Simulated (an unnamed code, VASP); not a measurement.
# Cu2O (Cuprite): VASP beside the unnamed code

Wanted: the spread between two codes on one cell, functional and k mesh. The cell is taken from a series of VASP runs on this material, whose earlier steps may have relaxed, scaled or displaced it; both programs get it as it stands.

Calculated with the unnamed code; plane waves, with VASP 6.6.1 beside it; relaxation of cell and atoms at PBE and zone-centre phonons at PBE.

## (1) Starting point

Symmetry: Pn-3m, No. 224, cubic system. Conventional cell: a = 4.308 Å, b = 4.308 Å, c = 4.308 Å, α = 90.00°, β = 90.00°, γ = 90.00°. Nearest to Cu lie 2 O at 1.87 Å. Nearest to O lie 4 Cu at 1.87 Å. Farther neighbours and most contacts between anions are not listed.

## (2) VASP: relaxation of cell and atoms, PBE

The relaxed volume is the usual yardstick between codes: its relative difference is about their pressure difference at one cell divided by the bulk modulus.

Lines of VASP's logs that name or quote its potential files are left out.

Input file INCAR:

```
SYSTEM = Cu2O
PREC = Accurate
ENCUT = 520
EDIFF = 1E-06
NELM = 100
ISMEAR = 0
SIGMA = 0.05
LREAL = .FALSE.
ALGO = Normal
GGA = PE
NBANDS = 34
LASPH = .TRUE.
LORBIT = 11
LWAVE = .FALSE.
LCHARG = .FALSE.
KPAR = 4
IBRION = 2
NSW = 60
ISIF = 3
EDIFFG = -0.01
```

Input file POSCAR:

```
Cu2O
1.0
    4.3078385414      0.0000000000      0.0000000000
    0.0000000000      4.3078385414      0.0000000000
    0.0000000000      0.0000000000      4.3078385414
Cu O
4 2
Direct
    0.2500000000      0.2500000000      0.2500000000
    0.2500000000      0.7500000000      0.7500000000
    0.7500000000      0.7500000000      0.2500000000
    0.7500000000      0.2500000000      0.7500000000
    0.0000000000      0.0000000000      0.0000000000
    0.5000000000      0.5000000000      0.5000000000
```

Input file KPOINTS:

```
Automatic mesh
0
Gamma
5 5 5
0 0 0
```

Potentials, in the order of the species: Cu and O (PBE family, release 64).

The run is started by

```sh
mpirun -np 4 vasp_std
```

Numbers of over 12 decimals in the logs are rounded to 6 here.

Output:

```text
[banner, memory and clock lines left out]
running    4 mpi-ranks, on    1 nodes
 distrk:  each k-point on    1 cores,    4 groups
 distr:  one band on    1 cores,    1 groups

 POSCAR found type information on POSCAR CuO
 POSCAR found :  2 types and       6 ions
 LDA part: xc-table for (Slater+PW92), standard interpolation
 POSCAR, INCAR and KPOINTS ok, starting setup
 FFT: planning ... GRIDC
 FFT: planning ... GRID_SOFT
 FFT: planning ... GRID
 WAVECAR not read
 entering main loop
       N       E                     dE             d eps       ncg     rms          rms(c)
DAV:   1     0.519993164075E+03    0.51999E+03   -0.25539E+04   688   0.256E+03
DAV:   2     0.549251443228E+02   -0.46507E+03   -0.45077E+03   684   0.463E+02
DAV:   3    -0.279195623688E+02   -0.82845E+02   -0.79545E+02   952   0.219E+02
DAV:   4    -0.332818608314E+02   -0.53623E+01   -0.52905E+01  1032   0.619E+01
DAV:   5    -0.333368087798E+02   -0.54948E-01   -0.54882E-01   936   0.811E+00    0.183E+01
DAV:   6    -0.305536911002E+02    0.27831E+01   -0.61379E+01   896   0.144E+02    0.126E+01
DAV:   7    -0.272104019447E+02    0.33433E+01   -0.15036E+01   890   0.942E+01    0.325E+00
DAV:   8    -0.273175890585E+02   -0.10719E+00   -0.19191E+00   850   0.830E+00    0.160E+00
DAV:   9    -0.272946922624E+02    0.22897E-01   -0.11311E-01   928   0.446E+00    0.672E-01
DAV:  10    -0.272879512352E+02    0.67410E-02   -0.46022E-02   966   0.343E+00    0.294E-01
DAV:  11    -0.272868154425E+02    0.11358E-02   -0.87484E-03  1122   0.108E+00    0.882E-02
DAV:  12    -0.272866789286E+02    0.13651E-03   -0.11144E-03   944   0.335E-01    0.217E-02
DAV:  13    -0.272866911550E+02   -0.12226E-04   -0.14439E-04   930   0.159E-01    0.822E-03
DAV:  14    -0.272866902717E+02    0.88324E-06   -0.10309E-05   786   0.686E-02    0.264E-03
DAV:  15    -0.272866901918E+02    0.79925E-07   -0.13036E-06   432   0.200E-02
   1 F= -.27286690E+02 E0= -.27286690E+02  d E =-.272867E+02
 curvature:   0.00 expect dE= 0.000E+00 dE for cont linesearch  0.000E+00
 trial: gam= 0.00000 g(F)=  0.397E-56 g(S)=  0.964E-05 ort = 0.000E+00 (trialstep = 0.100E+01)
 search vector abs. value=  0.964E-05
 reached required accuracy - stopping structural energy minimisation
```

Parts of OUTCAR (step 2):

```text
ion  position               nearest neighbor table
   1  0.250  0.250  0.250-   5 1.87   6 1.87
   2  0.250  0.750  0.750-   5 1.87   6 1.87
   3  0.750  0.750  0.250-   5 1.87   6 1.87
   4  0.750  0.250  0.750-   5 1.87   6 1.87
   5  0.000  0.000  0.000-   1 1.87   2 1.87   3 1.87   4 1.87
   6  0.500  0.500  0.500-   1 1.87   2 1.87   3 1.87   4 1.87

  LATTYP: Found a simple cubic cell.
 ALAT       =     4.3078385414

 Subroutine GETGRP returns: Found 48 space group operations
 (whereof 24 operations were pure point group operations)

The static configuration has the point symmetry T_d .
 The point group associated with its full space group is O_h .

 Found     10 irreducible k-points:

   k-points           NKPTS =     10   k-points in BZ     NKDIM =     10   number of bands    NBANDS=     34

   dimension x,y,z NGX =    32 NGY =   32 NGZ =   32
   dimension x,y,z NGXF=    64 NGYF=   64 NGZF=   64

   ENCUT  =  520.0 eV  38.22 Ry    6.18 a.u.   8.01  8.01  8.01*2*pi/ulx,y,z

   NELECT =      56.0000    total number of electrons

 k-points in reciprocal lattice and weights: Automatic mesh
   0.00000000  0.00000000  0.00000000       0.008
   0.20000000  0.00000000  0.00000000       0.048
   0.40000000  0.00000000  0.00000000       0.048
   0.20000000  0.20000000  0.00000000       0.096
   0.40000000  0.20000000  0.00000000       0.192
   0.40000000  0.40000000  0.00000000       0.096
   0.20000000  0.20000000  0.20000000       0.064
   0.40000000  0.20000000  0.20000000       0.192
   0.40000000  0.40000000  0.20000000       0.192
   0.40000000  0.40000000  0.40000000       0.064

 average (electrostatic) potential at core
       1 -66.3125       2 -66.3125       3 -66.3125       4 -66.3125       5 -72.2049
       6 -72.2049

 E-fermi :   4.6309

 k-point     1 :       0.0000    0.0000    0.0000
  band No.  band energies     occupation
    ...
     24       2.9074      2.00000
     25       2.9074      2.00000
     26       4.4049      2.00000
     27       4.4049      2.00000
     28       4.4049      2.00000
     29       4.8711      0.00000
     30       5.7691      0.00000
     31       5.7691      0.00000
     32      12.1532      0.00000
     33      12.1532      0.00000
    ...

 k-point     2 :       0.2000    0.0000    0.0000
  band No.  band energies     occupation
    ...
     24       2.8873      2.00000
     25       2.8873      2.00000
     26       3.4169      2.00000
     27       4.3130      2.00000
     28       4.3130      2.00000
     29       5.2140      0.00000
     30       6.3505      0.00000
     31       6.7811      0.00000
     32      11.6428      0.00000
     33      11.9801      0.00000
    ...

 k-point     3 :       0.4000    0.0000    0.0000
  band No.  band energies     occupation
    ...
     24       2.8064      2.00000
     25       3.1820      2.00000
     26       3.1820      2.00000
     27       4.0916      2.00000
     28       4.0916      2.00000
     29       6.0953      0.00000
     30       6.9959      0.00000
     31       7.7560      0.00000
     32       9.6728      0.00000
     33      11.7032      0.00000
    ...

  Total       -0.0199920     -0.0199920     -0.0199920     -0.0000000     -0.0000000     -0.0000000
  in kB       -0.4006725     -0.4006725     -0.4006725     -0.0000000     -0.0000000     -0.0000000
  external PRESSURE =      -0.4006725 kB  Pullay stress =       0.0000000 kB

  energy-cutoff  :      520.00
  volume of cell :       79.94
      direct lattice vectors                 reciprocal lattice vectors
     4.307838541  0.000000000  0.000000000     0.232134977  0.000000000  0.000000000
     0.000000000  4.307838541  0.000000000     0.000000000  0.232134977  0.000000000
     0.000000000  0.000000000  4.307838541     0.000000000  0.000000000  0.232134977

 POSITION                                       TOTAL-FORCE (eV/Angst)
 -----------------------------------------------------------------------------------
      1.07696      1.07696      1.07696        -0.000000     -0.000000      0.000000
      1.07696      3.23088      3.23088        -0.000000      0.000000      0.000000
      3.23088      3.23088      1.07696         0.000000      0.000000     -0.000000
      3.23088      1.07696      3.23088         0.000000      0.000000      0.000000
      0.00000      0.00000      0.00000        -0.000000      0.000000     -0.000000
      2.15392      2.15392      2.15392        -0.000000      0.000000     -0.000000
 -----------------------------------------------------------------------------------
    total drift:                               -0.000000      0.000000      0.000000

  FREE ENERGIE OF THE ION-ELECTRON SYSTEM (eV)
  ---------------------------------------------------
  free  energy   TOTEN  =       -27.2866901918 eV

  energy  without entropy=      -27.2866901918  energy(sigma->0) =      -27.28669019

 reached required accuracy - stopping structural energy minimisation

 total charge
# of ion       s       p       d       tot
------------------------------------------
    1        0.414   0.305   9.224   9.943
    2        0.414   0.305   9.224   9.943
    3        0.414   0.305   9.224   9.943
    4        0.414   0.305   9.224   9.943
    5        1.544   3.466   0.000   5.010
    6        1.544   3.466   0.000   5.010
--------------------------------------------------
tot          4.744   8.152  36.897  49.793

[... 3 further parts left out ...]
```

This run has no spin polarisation, so a moment on Cu, if there is one, isn't seen.

## (3) the unnamed code: relaxation of cell and atoms, PBE

The unnamed code runs on its default PAW (the set named soft_2) files.

The same cell, functional, mesh and smearing now go to the unnamed code, which takes its cutoff from its data sets.

Input file input.yaml:

```yaml
crystal:
  lattice:
    - [4.3078385414, 0.0, 0.0]
    - [0.0, 4.3078385414, 0.0]
    - [0.0, 0.0, 4.3078385414]
  atoms:
    - { symbol: Cu, position: [0.25, 0.25, 0.25] }
    - { symbol: Cu, position: [0.25, 0.75, 0.75] }
    - { symbol: Cu, position: [0.75, 0.75, 0.25] }
    - { symbol: Cu, position: [0.75, 0.25, 0.75] }
    - { symbol: O, position: [0.0, 0.0, 0.0] }
    - { symbol: O, position: [0.5, 0.5, 0.5] }
hamiltonian:
  xc: pbe
  pseudopotentials: { kind: paw }
kpoints:
  mp_grid: { grid: [5, 5, 5] }
scf:
  occupations: { method: gaussian, width: 0.05 }
relax:
  f_tol: 0.01
  max_steps: 60
  cell: { stress_tol: 0.05 }
output:
  forces: true
  stress: true
```

The run is started by

```sh
dft run input.yaml --threads 4 --pin off --max-ram 9216MiB --backend cpu --events-out ev --progress --plain --runs-dir out
```

Output:

```text
Engine: dft, aarch64-unknown-linux-gnu
Pseudopotentials: kind: paw
Pseudopotential: Cu, paw, valence charge 19, recommended cutoff 420 eV (normal), Cu.paw
Pseudopotential: O, paw, valence charge 6, recommended cutoff 420 eV (normal), O.paw
Functional definition: PBE
  parameter kappa = 0.804
  parameter beta = 0.066725
  exchange = pbe_x(kappa = kappa, mu = beta*pi^2/3)
  correlation = pbe_c(beta = beta)
Crystal: 6 atoms, lattice volume = 79.943 Å³
Basis set: ecut = 420 eV, 1551 PW (Γ), exchange–correlation on 60×60×60 points (8 copies of the dense FFT grid, shifted against one another)
Bands: 53, of which v1, the nominal top of the filled ones, is band 44 counted from 1 (43 counted from 0)
Symmetry: 48 space group operations
Space group: Pn-3m (ITA 224), of the structure as read, at distance tolerance 4.3e-5 Å
k-points: 10 of 125
Non-local potential: Cu, projectors of the file, l = 0: 3, l = 1: 2, l = 2: 3, l = 3: 1
Non-local potential: O, projectors of the file, l = 0: 2, l = 1: 2, l = 2: 1
PAW form: soft (Blöchl's): semilocal exchange-correlation on the pseudo side does not see the compensation charge
PAW one-centre angular grid: Cu, 590 points (default); XC on 64 Gauss nodes
PAW one-centre angular grid: O, 110 points (default); XC on 64 Gauss nodes
Initial density: superposition of atomic densities (neutral atoms: chi_scale 0, normalization atom), corrected by the library's trained network
Initial wavefunctions: pseudopotential atomic-orbital guess
Functional: x = pbe(κ = 0.804, μ = 0.219515), c = pbe(β = 0.066725)
SCF iter   1: F=—  HF=-27632.987078 eV  |F-HF|=—  |Δ(HF+E_count)|=         —  Δρ=1.60e-3  dr2=9.05e-4  ethr=1.77e-3  ⟨swp⟩=6.1  Hψ=1940  notcnv=0  defer=3
preconditioner: auto → Resta (q_TF=auto, 2.772 Å⁻¹)  ε∞=11.1  [insulator: Δε(μ)=0.464 eV  Ē_g=9.785 eV  σ=0.050 eV  W_gap=1.00  n_scr=26 (ndim 8)  ℏωp=31.1 eV  f_vac=0.024  D(μ)=0.00/eV (n_scr^D=0)  ε∞_Penn≈11.1]
SCF iter   2: F=—  HF=-27632.987593 eV  |F-HF|=—  |Δ(HF+E_count)|=   5.15e-4  Δρ=6.52e-4  dr2=1.63e-4  ethr=1.03e-6  ⟨swp⟩=2.9  Hψ=1035  notcnv=0  defer=6
SCF iter   3: F=—  HF=-27632.987776 eV  |F-HF|=—  |Δ(HF+E_count)|=   1.83e-4  Δρ=7.60e-4  dr2=2.59e-4  ethr=1.86e-7  ⟨swp⟩=2.0  Hψ=936  notcnv=0  defer=6
SCF iter   4: F=—  HF=-27632.987798 eV  |F-HF|=—  |Δ(HF+E_count)|=   2.16e-5  Δρ=1.34e-4  dr2=1.03e-5  ethr=1.86e-7  ⟨swp⟩=2.0  Hψ=701  notcnv=0  defer=6
SCF iter   5: F=—  HF=-27632.987639 eV  |F-HF|=—  |Δ(HF+E_count)|=   1.59e-4  Δρ=1.01e-4  dr2=7.47e-6  ethr=1.17e-8  ⟨swp⟩=2.0  Hψ=776  notcnv=0  defer=6
SCF iter   6: F=—  HF=-27632.987638 eV  |F-HF|=—  |Δ(HF+E_count)|=   1.31e-6  Δρ=3.65e-5  dr2=7.90e-7  ethr=8.48e-9  ⟨swp⟩=2.0  Hψ=717  notcnv=0  defer=6
SCF iter   7: F=—  HF=-27632.987637 eV  |F-HF|=—  |Δ(HF+E_count)|=   4.20e-8  Δρ=1.69e-5  dr2=1.11e-7  ethr=8.98e-10  ⟨swp⟩=2.1  Hψ=720  notcnv=0  defer=6
SCF iter   8: F=-27632.987638 eV  HF=-27632.987638 eV  |F-HF|=9.80e-9  |Δ(HF+E_count)|=   8.37e-8  Δρ=8.93e-6  dr2=3.33e-8  ethr=1.14e-10  ⟨swp⟩=3.6  Hψ=1522  notcnv=0
SCF 1 converged in 8 iterations: F = -27632.987638 eV  dr2 = 3.33e-8
  greatest PAW one-centre occupation: 1.000 electrons in one spin orbital (limit 2), on the Cu atom at site 3 (counted from 0), in its partial waves of l = 0
relax step   1: F+E_penalty+E_count = -27632.98763753 eV  Δ(F+E_penalty+E_count) = +0.000e0 eV  max|allowed force component| = 4.240e-18 eV/Å  Δτ_max = 0.0000 Å  P = -0.693 GPa  Ω = 79.943 Å³  (8 SCF iters, dr2 threshold 1.00e-7 eV, accepted)
[...]
relax step   2: F+E_penalty+E_count = -27632.98896978 eV  Δ(F+E_penalty+E_count) = -1.332e-3 eV  max|allowed force component| = 2.005e-17 eV/Å  Δτ_max = 0.0000 Å  P = -0.367 GPa  Ω = 79.711 Å³  energy of the carried Pulay correction = +5.662e-4 eV  (4 SCF iters, dr2 threshold 6.00e-7 eV, accepted)
[...]
relax step   3: F+E_penalty+E_count = -27632.98989954 eV  Δ(F+E_penalty+E_count) = -9.298e-4 eV  max|allowed force component| = 1.079e-17 eV/Å  Δτ_max = 0.0000 Å  P = +0.006 GPa  Ω = 79.452 Å³  energy of the carried Pulay correction = +1.203e-3 eV  (6 SCF iters, dr2 threshold 3.38e-7 eV, accepted)
[...]
relax step   4: F+E_penalty+E_count = -27632.98900376 eV  Δ(F+E_penalty+E_count) = +8.958e-4 eV  max|allowed force component| = 8.095e-18 eV/Å  Δτ_max = 0.0000 Å  P = -0.017 GPa  Ω = 79.452 Å³  stress off target by 1.73e-2 GPa  SCF on the basis re-selected at this cell (its energy is not comparable with the rows above)  (7 SCF iters)
basis re-selected at this cell: Δ(F+E_penalty+E_count) = +8.958e-4 eV, ΔP = -0.023 GPa vs the last step (what re-selecting the basis moved, of the pressure what is left beyond the Pulay correction that the steps carried, after the strain that the cell walked since its last selection, with what the two solves' SCF thresholds leave and, on support functions, any second-order correction that the steps lacked; it is no m [...]
SCF converged after 7 iterations
Free energy (F): -27632.989004 eV
Harris-Foulkes:  -27632.989004 eV  (|F-HF|=1.46e-11)
Internal energy: -27632.989004 eV  (E = F + TS)
E sigma→0 (E₀):  -27632.989004 eV
Fermi energy:    10.768848 eV
--- Per-component energies (eV) ---
  E_band       = -1862.369247
  E_kinetic    = 1543.065349
  E_local      = -19930.048779  (includes V_loc(G=0)·N_el)
  E_nonlocal   = 1677.350131
  E_hartree    = 8696.398840
  E_xc         = -497.781071
  E_vxc        = -639.803145  (∫ρ·V_xc dr)
  E_paw        = -6982.856263  (= ΣΔE_a)
  E_vpaw       = -1905.736560  (= ΣTr[D̂ρ^β])
  E_aug_tail   = 0.005540  (compensation charges beyond the density's cutoff)
  E_ewald      = -12139.122751
  E_smearing   = -0.000000  (= −TS)
  E_closure    = -0.000000  (closes the sum)
  Σ components = -27632.989004   (vs F -27632.989004, Δ=0.00e0)
--- Forces (eV/Å), atoms counted from 1 ---
  atom   1  Cu    -0.00000000     0.00000000    -0.00000000
  atom   2  Cu     0.00000000     0.00000000    -0.00000000
  atom   3  Cu     0.00000000     0.00000000     0.00000000
  atom   4  Cu    -0.00000000     0.00000000    -0.00000000
  atom   5  O     -0.00000000    -0.00000000     0.00000000
  atom   6  O      0.00000000     0.00000000    -0.00000000
  max |Σ_I F_I| component: 2.31e-18 eV/Å
--- Stress (GPa, compression-positive) ---
       -0.017268       0.000000      -0.000000
        0.000000      -0.017268       0.000000
       -0.000000       0.000000      -0.017268
  P = ⅓ Tr σ = -0.0173 GPa (-0.173 kbar)
--- Relaxed structure (3 steps of the walk, 3 accepted, 1 SCFs on fresh bases) ---
  F+E_penalty+E_count = -27632.98900376 eV   max|allowed force component| = 8.095e-18 eV/Å   (the final SCF, on the basis selected at the relaxed cell)
  cell:  # Å, volume = 79.4516 Å³
    - [4.299001, 0, 0]
    - [0, 4.299001, 0]
    - [0, 0, 4.299001]
  atoms:
    - { symbol: Cu, position: [0.250000, 0.250000, 0.250000] }
    - { symbol: Cu, position: [0.250000, 0.75, 0.75] }
    - { symbol: Cu, position: [0.75, 0.75, 0.250000] }
    - { symbol: Cu, position: [0.75, 0.250000, 0.75] }
    - { symbol: O, position: [0, 0, 0] }
    - { symbol: O, position: [0.500000, 0.500000, 0.500000] }
```

Wall time 2.9 s (4 threads of Arm Neoverse V1, shared host); peak memory 0.4 GiB.

## (4) Comparison

Known differences besides the potentials themselves: both relaxations stop at a tolerance, which leaves soft axes loose, and VASP keeps its plane-wave basis; the data sets hold 88 valence electrons in the unnamed code (default PAW (the set named soft_2) files) and 56 in VASP; the cutoff is 420 eV in the unnamed code and 520 eV in VASP; the unnamed code adds a Pulay correction to the stress that steers its cell, VASP none. Total energies have different zeros and are not compared.

Compared:

```csv
quantity,unnamed code,VASP,difference
volume (Å³),79.45,79.94,-0.61 %
"edge a after relaxation, in the typed setting (Å)",4.299,4.308,-0.20 %
```

The walks stopped with -0.02 GPa left in the unnamed code and -0.04 GPa in VASP; each walk ends within a tolerance, so the volume difference is uncertain by about these residues over the bulk modulus, most in soft cells.

(Part 1 of 2 ends here.)

[Lines on the potential files, build, host, timing and source positions are cut from VASP's logs without a mark.]

[Logs are printed without paths, hosts, clocks, repeated set-up lines and the standing remarks that a program may print on its own settings, such as how far it seeks lower states.]

[Hosts, paths, dates, database ids (printed as entryN), source tags and the programs' standing remarks are cut or masked in the printed files.]
